α-Tin, the diamond-structured form of tin, is stable only below roughly 13 °C. It is also the tin end of the germanium–tin alloys, so its lattice constant fixes one end of the straight line called Vegard's law. In "Experimental and Theoretical Study of Deviations from Vegard’s Law in the SnxGe1-x System" (2003, doi:10.1021/cm0300011), the film with 19 % tin lies only roughly 0.02 Å above that line. An error in the end point shifts the line there by about a fifth of its size, so a few hundredths of an ångström already take up a fair part of that margin.

**Reference values**

The alloy films were measured in that work, but the two values for pure α-tin were taken from earlier experiments.

| quantity, as the paper describes it | measured | unit | conditions | method | source |
| --- | --- | --- | --- | --- | --- |
| a: cubic a | 6.493 | Å | – | – | earlier work, as cited there |
| bulk modulus: experimental bulk modulus | 43 | GPa | – | – | earlier work, as cited there |

The paper also quotes 6.489 Å, which would add 0.004 Å to each positive miss in the results. Its Sn–Sn bond of 2.812 Å corresponds to 6.49 Å, but this is probably the same datum in another form. The modulus is given to two figures, so rounding alone allows about 1 %. Neither value comes with an error, a temperature or a clear citation of its own. As recalled, a markedly higher modulus for α-tin, derived from neutron phonon data, is also often quoted; against it every computed modulus would miss by more.

**Plan**

All runs use VASP 6.6.1 on the two-atom primitive cell. Plain PBE, on a coarse mesh, is a quick first look and should give too long a cell. D3(BJ) adds dispersion attraction, which should shorten it. PBEsol and AM05 are built to give better lattices at semilocal cost. HSE06 mixes in exact exchange, which matters more for bands than for cells and is expected to be dear.

The lattice constant comes from relaxing the cell. The bulk modulus comes from energies at seven volumes, fitted with a third-order Birch–Murnaghan equation. This is one of those volumes with PBE+D3(BJ):

The input:

```
=== INCAR ===
PREC = Accurate
ENCUT = 600
EDIFF = 1E-7
ISMEAR = 0
SIGMA = 0.03
LREAL = F
LASPH = T
NELM = 80
ALGO = Normal
ISIF = 2
LWAVE = F
LCHARG = F
GGA = PE
IVDW = 12
IBRION = 2
NSW = 40
EDIFFG = -0.01
=== KPOINTS ===
regular mesh
0
Gamma
  10 10 10
=== POSCAR ===
Sn
1.0
    0.0000000000      3.3067337162      3.3067337162
    3.3067337162      0.0000000000      3.3067337162
    3.3067337162      3.3067337162      0.0000000000
  Sn
     2
Direct
     0.0000000000000000    0.0000000000000000    0.0000000000000000
     0.2500000000000000    0.2500000000000000    0.2500000000000000
=== PAW datasets ===
Sn_d (PBE set)
[the cell comes from an earlier relaxation]
```

Launched with:

```
mpirun -np 1 vasp_std > vasp.out
```

What it prints ([...] marks what is left out):

```
--- OSZICAR ---
N       E                     dE             d eps       ncg     rms          rms(c)
[...]
DAV:  11    -0.768733790881E+01   -0.46366E-05   -0.80954E-06  1758   0.191E-02    0.110E-03
DAV:  12    -0.768733797885E+01   -0.70037E-07   -0.18274E-07  1474   0.429E-03
   1 F= -.82648703E+01 E0= -.82647220E+01  d E =-.826487E+01
--- OUTCAR ---
 The point group associated with its full space group is O_h .
 Subroutine INISYM returns: Found 48 space group operations
 Found     47 irreducible k-points:
[...]
  in kB      -7.13465    -7.13465    -7.13465    -0.00000     0.00000    -0.00000
  external pressure =       -7.13 kB  Pullay stress =        0.00 kB
[...]
 VOLUME and BASIS-vectors are now :
  energy-cutoff  :      600.00
  volume of cell :       72.31
      direct lattice vectors                 reciprocal lattice vectors
     0.000000000  3.306733716  3.306733716    -0.151206611  0.151206611  0.151206611
     3.306733716  0.000000000  3.306733716     0.151206611 -0.151206611  0.151206611
     3.306733716  3.306733716  0.000000000     0.151206611  0.151206611 -0.151206611
[...]
 POSITION                                       TOTAL-FORCE (eV/Angst)
      0.00000      0.00000      0.00000        -0.000000      0.000000      0.000000
      1.65337      1.65337      1.65337         0.000000     -0.000000     -0.000000
[...]
  FREE ENERGIE OF THE ION-ELECTRON SYSTEM (eV)
  free  energy   TOTEN  =        -8.2648702624 eV
  energy  without entropy=       -8.2645737476  energy(sigma->0) =       -8.26472200
[...]
 reached required accuracy - stopping structural energy minimisation
[...]
```

Time: 55 s of wall time (52 s of CPU time) on 1 MPI rank of Intel Xeon Platinum 8375C at 2.90GHz (Ice Lake), shared host; peak memory 0.27 GiB.

`IVDW = 12` switches on the dispersion term, and `ISIF = 2` holds the cell fixed. The energy for the fit is `E0`, on the `F=` line. This cell is about 2 % larger in volume than the relaxed one, and the external pressure of −7.13 kB shows that it wants to shrink. Pressure over volume change gives roughly 36 GPa, a little below the fitted modulus, as expected for a stretched crystal.

The coarse PBE point is on the compressed side:

The input, as changes against the previous one (- removed, + added):

```diff
-INCAR: ALGO = Normal
+INCAR: ALGO = Fast
-INCAR: ENCUT = 600
+INCAR: ENCUT = 300
-INCAR: IVDW = 12
-KPOINTS: Gamma 10 10 10
+KPOINTS: Gamma 5 5 5
-POSCAR: 0.00000 3.30673 3.30673
-POSCAR: 3.30673 0.00000 3.30673
-POSCAR: 3.30673 3.30673 0.00000
+POSCAR: 0.00000 3.26385 3.26385
+POSCAR: 3.26385 0.00000 3.26385
+POSCAR: 3.26385 3.26385 0.00000
-PAW: Sn_d (PBE set)
+PAW: Sn (PBE set)
```

Launched with:

```
mpirun -np 1 vasp_std > vasp.out
```

Printed output ([...] marks what is left out):

```
--- OSZICAR ---
N       E                     dE             d eps       ncg     rms          rms(c)
[...]
RMM:  12    -0.755845322868E+01    0.24136E-06   -0.13712E-06   158   0.110E-02    0.626E-04
RMM:  13    -0.755845332051E+01   -0.91828E-07   -0.24737E-07   127   0.487E-03
   1 F= -.75584533E+01 E0= -.75580214E+01  d E =-.755845E+01
--- OUTCAR ---
 The point group associated with its full space group is O_h .
 Subroutine INISYM returns: Found 48 space group operations
 Found     10 irreducible k-points:
   k-points           NKPTS =     10   k-points in BZ     NKDIM =     10   number of bands    NBANDS=      8
   ENCUT  =  300.0 eV  22.05 Ry    4.70 a.u.   6.52  6.52  6.52*2*pi/ulx,y,z
[...]
  in kB       26.3011822     26.3011822     26.3011822     -0.0000000     -0.0000000     -0.0000000
  external PRESSURE =      26.3011822 kB  Pullay stress =       0.0000000 kB
[...]
 VOLUME and BASIS-vectors are now :
  energy-cutoff  :      300.00
  volume of cell :       69.54
      direct lattice vectors                 reciprocal lattice vectors
     0.000000000  3.263852012  3.263852012    -0.153193220  0.153193220  0.153193220
     3.263852012  0.000000000  3.263852012     0.153193220 -0.153193220  0.153193220
     3.263852012  3.263852012  0.000000000     0.153193220  0.153193220 -0.153193220
[...]
 POSITION                                       TOTAL-FORCE (eV/Angst)
      0.00000      0.00000      0.00000         0.000000      0.000000      0.000000
      1.63193      1.63193      1.63193        -0.000000     -0.000000     -0.000000
[...]
  FREE ENERGIE OF THE ION-ELECTRON SYSTEM (eV)
  free  energy   TOTEN  =        -7.5584533205 eV
  energy  without entropy=       -7.5575894082  energy(sigma->0) =       -7.55802136
[...]
 reached required accuracy - stopping structural energy minimisation
[...]
```

The run used 6.5 s of wall time (5.9 s of CPU time) on 1 MPI rank of Intel Xeon Platinum 8488C (Sapphire Rapids), shared host; peak memory 0.14 GiB.

Besides mesh and cutoff, the dataset changes from `Sn_d` to `Sn`, which freezes the 4d electrons; `NBANDS = 8` would be too few with them included. The difference between the PBE and PBE+D3(BJ) rows is therefore not the effect of dispersion alone.

**Results**

| quantity | level | computed | measured | computed − measured | CPU time in min (processor) |
| --- | --- | --- | --- | --- | --- |
| lattice constant a (Å) | PBE, coarse k mesh, 300 eV | 6.664 | 6.493 | +0.171 (+2.6 %) | – |
|  | PBE+D3(BJ) | 6.570 |  | +0.077 (+1.2 %) | – |
|  | PBEsol | 6.537 |  | +0.044 (+0.7 %) | – |
|  | AM05 | 6.555 |  | +0.062 (+1.0 %) | – |
|  | HSE06, 6×6×6 mesh | 6.556 |  | +0.063 (+1.0 %) | – |
| bulk modulus (GPa) | PBE, coarse k mesh, 300 eV (equation of state) | 36.4 | 43 | −6.6 (−15.4 %) | 0.76 (Xeon 8488C) |
|  | PBE+D3(BJ) (equation of state) | 38.7 |  | −4.3 (−10.0 %) | 5.5 (Xeon 8375C) |
|  | PBEsol (equation of state) | 40.9 |  | −2.1 (−4.8 %) | 5.3 (Xeon 8559C) |

Every computed cell is too long and every computed modulus too low. The nuclei are static, and zero-point motion and warmth would lengthen the cells by a rough 0.1 to 0.3 % and soften the moduli by a few per cent, sizes recalled rather than computed. Both corrections make the misses worse.

Spin–orbit coupling is absent from the inputs. It strongly splits the valence bands of tin, but its effect on the cell should be small, perhaps 0.1 %; these runs do not test that.

The mesh needs more care. All five levels gave a metallic cell, although mesh and smearing had been chosen for a semiconductor. Real α-tin has no gap either, so the result is right in kind, but states near the touching bands are sampled thinly. In the first run above, the smearing entropy changes the energy by only 0.0003 eV per cell, so smearing is a minor matter there. That says little about the mesh, which is coarse for a metallic cell and affects the moduli as well as the cells. The HSE06 cell, on 6×6×6 points, is less secure than the PBEsol and AM05 cells for this reason.

What remains is probably for the most part the functionals' bias towards long cells. The PBE row misses by most, at a size usual for heavy elements, though its coarse mesh, low cutoff and frozen 4d electrons have an unknown share in it. The vibrational shift is much the same for all levels, so it should not upset their order: at equal mesh and cutoff PBEsol lies closest, then AM05, then PBE+D3(BJ). HSE06 falls level with AM05, but its thinner mesh leaves its place uncertain. HSE06 brings no visible gain for the cell: it took 89 min of CPU time, against 99 s for the PBEsol relaxation that prepared its start on the same processor type, with a denser mesh and higher cutoff.

The paper's own LDA calculation, with ultrasoft pseudopotentials and a 64-atom cell, gives 6.456 Å and 44.62 GPa, which its authors judge to agree very well with experiment. Against the quoted values the signs support them: vibrations would move both towards the measured ones. Against the higher recalled modulus, LDA too would be low. The authors also found the same results with a smaller cell and 60 irreducible k-points, which argues against a large mesh error in LDA.

If the paper's modulus holds, the long cells are enough to account for the low moduli here. With the fitted pressure derivatives (5.655 for PBEsol, 6.113 for PBE+D3(BJ)), compression to the measured cell would raise the moduli to roughly 46 and 48 GPa, now above the paper's value, though still below the higher recalled one. The same step with the paper's derivative of 4.65 lowers its LDA modulus to about 41 GPa. LDA's good modulus thus owes something to its short cell, and for germanium the paper's LDA gives 71 GPa against 77. Vibrations should explain little of this overshoot, since they soften the crystal mostly by expanding it, and the measured cell already includes that expansion. The functionals, the fitted derivatives, which are sensitive to the mesh, and the reference modulus, which has no stated error, may each have a share; these runs do not separate them.

An equation of state with LDA, a further one with PBE, and an RPBE relaxation were planned but did not finish in time. An LDA run with a PAW dataset would help to show how much of the paper's close agreement belongs to the functional and how much to its pseudopotential.

Results with r2SCAN are not shown here.
